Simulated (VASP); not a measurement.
# InHg (R-3m) in VASP: single point with PBE

Aim: the single point of InHg with PBE.

All numbers are computed with VASP 6.6.1; they aren't measurements. Logs are shortened: lines on timing, memory, paths and dates and some standing lists are left out, and cuts for length are marked.

### Step 1. Starting point

Symmetry: R-3m, No. 166, trigonal system. Conventional cell: a = 3.572 Å, b = 3.572 Å, c = 13.168 Å, α = 90.00°, β = 90.00°, γ = 120.00°. In (site symmetry -3m) is surrounded by 6 Hg at 3.01 Å. Hg (site symmetry -3m) is surrounded by 6 In at 3.01 Å.

### Step 2. Single point, PBE

The input, INCAR:

```
PREC     = Accurate       # precision mode
ENCUT    = 520            # plane-wave cutoff, eV
EDIFF    = 1E-7           # SCF threshold, eV
ISMEAR   = -1             # smearing method
SIGMA    = 0.03           # smearing width, eV
LREAL    = False          # projectors in reciprocal space
LASPH    = True           # aspherical terms in the spheres
NELM     = 100            # most SCF steps
ALGO     = Fast           # electronic algorithm
ISIF     = 2              # what is computed and relaxed
LWAVE    = False          # write WAVECAR
LCHARG   = False          # write CHGCAR
GGA      = PE             # functional
NBANDS   = 20             # bands
```

The input, KPOINTS:

```
Automatic mesh
0
Gamma
  14 14 14
```

The input, POSCAR:

```
InHg
1.0
    1.7860015713      1.0311484880      4.3893300000
   -1.7860015713      1.0311484880      4.3893300000
    0.0000000000     -2.0622969760      4.3893300000
In Hg
1 1
Direct
    0.5000000000      0.5000000000      0.5000000000
    0.0000000000      0.0000000000      0.0000000000
```

Potentials or basis: VASP PAW PBE potentials, release 64 (In_d, Hg).

Command:

```
cat potpaw_PBE.64/In_d/POTCAR potpaw_PBE.64/Hg/POTCAR > POTCAR
mpirun -np 1 vasp_std > vasp.out
```

OUTCAR:

```text
PREC = Accurate
   ENCUT = 520
   EDIFF = 1E-7
   ISMEAR = -1
   LREAL = False
   LASPH = True
   NELM = 100
   ISIF = 2
   GGA = PE

 ion  position               nearest neighbor table
   1  0.500  0.500  0.500-   2 3.01   2 3.01   2 3.01   2 3.01   2 3.01   2 3.01
   2  0.000  0.000  0.000-   1 3.01   1 3.01   1 3.01   1 3.01   1 3.01   1 3.01

  LATTYP: Found a trigonal (rhomboedric) cell.
 ALAT       =     4.8496687171
 COS(alpha) =     0.7287501396

  Lattice vectors:

 A1 = (   1.7860015713,   1.0311484880,   4.3893300000)
 A2 = (  -1.7860015713,   1.0311484880,   4.3893300000)
 A3 = (   0.0000000000,  -2.0622969760,   4.3893300000)

Analysis of symmetry for initial positions (statically):
=====================================================================
 Subroutine PRICEL returns:
 Original cell was already a primitive cell.

 Routine SETGRP: Setting up the symmetry group for a
 trigonal (rhombohedral) supercell.

 Subroutine GETGRP returns: Found 12 space group operations
 (whereof 12 operations were pure point group operations)
 out of a pool of 12 trial point group operations.

The static configuration has the point symmetry D_3d.

Analysis of symmetry for dynamics (positions and initial velocities):
=====================================================================
 Subroutine PRICEL returns:
 Original cell was already a primitive cell.

 Routine SETGRP: Setting up the symmetry group for a
 trigonal (rhombohedral) supercell.

 Subroutine GETGRP returns: Found 12 space group operations
 (whereof 12 operations were pure point group operations)
 out of a pool of 12 trial point group operations.

The dynamic configuration has the point symmetry D_3d.

 Subroutine INISYM returns: Found 12 space group operations
 (whereof 12 operations are pure point group operations),
 and found     1 'primitive' translations

----------------------------------------------------------------------------------------

                                     Primitive cell

  volume of cell :      48.5012

  direct lattice vectors                    reciprocal lattice vectors
     1.786001571  1.031148488  4.389330000     0.279954961  0.161632072  0.075941734
[... 78 lines left out ...]
   ISTART =      0    job   : 0-new  1-cont  2-samecut
   ICHARG =      2    charge: 1-file 2-atom 10-const
   ISPIN  =      1    spin polarized calculation?
   LNONCOLLINEAR =      F non collinear calculations
   LSORBIT =      F    spin-orbit coupling
   LASPH  =      T    aspherical Exc in radial PAW
   ENCUT  =  520.0 eV  38.22 Ry    6.18 a.u.   9.02  9.02  9.02*2*pi/ulx,y,z
   NELM   =    100;   NELMIN=  2; NELMDL= -5     # of ELM steps
   EDIFF  = 0.1E-06   stopping-criterion for ELM
   LREAL  =      F    real-space projection
   EDIFFG = 0.1E-05   stopping-criterion for IOM
   NSW    =      0    number of steps for IOM
   IBRION =     -1    ionic relax: 0-MD 1-quasi-New 2-CG
   NFREE  =      0    steps in history (QN), initial steepest desc. (CG)
   ISIF   =      2    stress and relaxation
   ISYM   =      2    0-nonsym 1-usesym 2-fastsym
   POTIM  = 0.5000    time-step for ionic-motion
   TEBEG  =    0.0;   TEEND  =   0.0 temperature during run
   PSTRESS=    0.0 pullay stress
   NELECT =      25.0000    total number of electrons
   NUPDOWN=      -1.0000    fix difference up-down
   EMIN   =  10.00;   EMAX   =-10.00  energy-range for DOS
   EFERMI =   0.00;   METHOD = LEGACY
   ISMEAR =    -1;   SIGMA  =   0.03  broadening in eV -4-tet -1-fermi 0-gaus
   EFERMI_NEDOS =   21; number of points for ismear=-14 and -15
   IALGO  =     68    algorithm
   IMIX   =      4    mixing-type and parameters
     AMIX     =   0.40;   BMIX     =  1.00
     AMIX_MAG =   1.60;   BMIX_MAG =  1.00
  volume/ion in A,a.u.               =      24.25       163.65
  Fermi-wavevector in a.u.,A,eV,Ry     =   1.312615  2.480482 23.442264  1.722958
  Thomas-Fermi vector in A             =   2.442995
   LORBIT       =      0    0 simple, 1 ext, 2 COOP (PROOUT), +10 PAW based schemes
   GGA     = PE    functional components
   LHFCALC =     F    Hartree Fock is set to
   AEXX    =    0.0000 exact exchange contribution
   IVDW    =     0    specifies the selected vdW correction
   LEPSILON=     F    determine dielectric tensor
   LRPA    =     F    only Hartree local field effects (RPA)
 non-spin polarized calculation
 RMM-DIIS sequential band-by-band and
  energy-cutoff  :      520.00
  volume of cell :       48.50
 maximum number of plane-waves:      1342
   NGX = 17   NGY = 17   NGZ = 17

 number of electron      24.9999996 magnetization

 Free energy of the ion-electron system (eV)
  ---------------------------------------------------
  ext. energy  EPLUGINS =         0.00000000
  ---------------------------------------------------
  free energy    TOTEN  =        -2.67665511 eV

  energy without entropy =       -2.67425659  energy(sigma->0) =       -2.67545585

 E-fermi :   5.6554     XC(G=0): -10.6432

 val. band max:        5.6548364476   @ k =  -0.4286   0.4286   0.0714
 cond. band min:       5.6562815815   @ k =  -0.4286  -0.4286   0.0714
 fundamental gap:      0.0014451340
 Fermi energy:         5.6554414864

 k-point     1 :       0.0000    0.0000    0.0000
  band No.  band energies     occupation
      1      -9.0846      2.00000
      2      -9.0672      2.00000
      3      -9.0672      2.00000
      4      -8.9771      2.00000
      5      -8.9771      2.00000
      6      -4.1014      2.00000
[... 541 lines left out ...]
     19      16.9785      0.00000
     20      18.1871      0.00000

 [... further k-points ...]

------------------------ aborting loop because EDIFF is reached ----------------------------------------

  FORCE on cell =-STRESS in cart. coord.  units (eV):
  Direction    XX          YY          ZZ          XY          YZ          ZX
  --------------------------------------------------------------------------------------
  -------------------------------------------------------------------------------------
  Total        1.3844779      1.3844779      1.4018404      0.0000000      0.0000000     -0.0000000
  in kB       45.7345148     45.7345148     46.3080632      0.0000000      0.0000000     -0.0000000
  external PRESSURE =      45.9256976 kB  Pullay stress =       0.0000000 kB

 VOLUME and BASIS-vectors are now :
 -----------------------------------------------------------------------------
  energy-cutoff  :      520.00
  volume of cell :       48.50
      direct lattice vectors                 reciprocal lattice vectors
     1.786001571  1.031148488  4.389330000     0.279954961  0.161632072  0.075941734
    -1.786001571  1.031148488  4.389330000    -0.279954961  0.161632072  0.075941734
     0.000000000 -2.062296976  4.389330000     0.000000000 -0.323264144  0.075941734

 POSITION                                       TOTAL-FORCE (eV/Angst)
 -----------------------------------------------------------------------------------
      0.00000      0.00000      6.58399        -0.000000      0.000000      0.000000
      0.00000      0.00000      0.00000         0.000000     -0.000000     -0.000000
 -----------------------------------------------------------------------------------
    total drift:                                0.000000     -0.000000      0.000000

  FREE ENERGIE OF THE ION-ELECTRON SYSTEM (eV)
  ---------------------------------------------------
  free  energy   TOTEN  =        -2.6766551130 eV

  energy  without entropy=       -2.6742565880  energy(sigma->0) =       -2.67545585
```

It took 3.2 min on 1 thread of Intel Xeon 6975P-C (Granite Rapids), shared host; peak memory 0.43 GiB.

What came out:

```
Free energy            : -2.6767 eV
Pressure               : 4.6 GPa
Band gap on the k mesh : none (metal or under the smearing width)
```

Levels at points of the mesh, in eV from the Fermi level:
```tsv
k point	band 9	band 10	band 11	band 12	band 13	band 14	band 15	band 16
(0.00, 0.00, 0.00)	-7.26	-7.04	-7.04	-1.11	0.42	6.55	6.55	9.66
(0.50, 0.00, 0.00)	-7.30	-6.71	-5.02	-4.37	1.93	1.99	5.31	6.23
(0.50, 0.50, 0.00)	-7.05	-6.70	-3.84	-3.22	-1.32	-0.60	2.69	7.18
(0.50, 0.50, 0.50)	-7.35	-7.10	-7.10	-6.95	7.70	7.70	8.55	8.55
```

The run has no spin-orbit coupling, so splittings on Hg are missing.
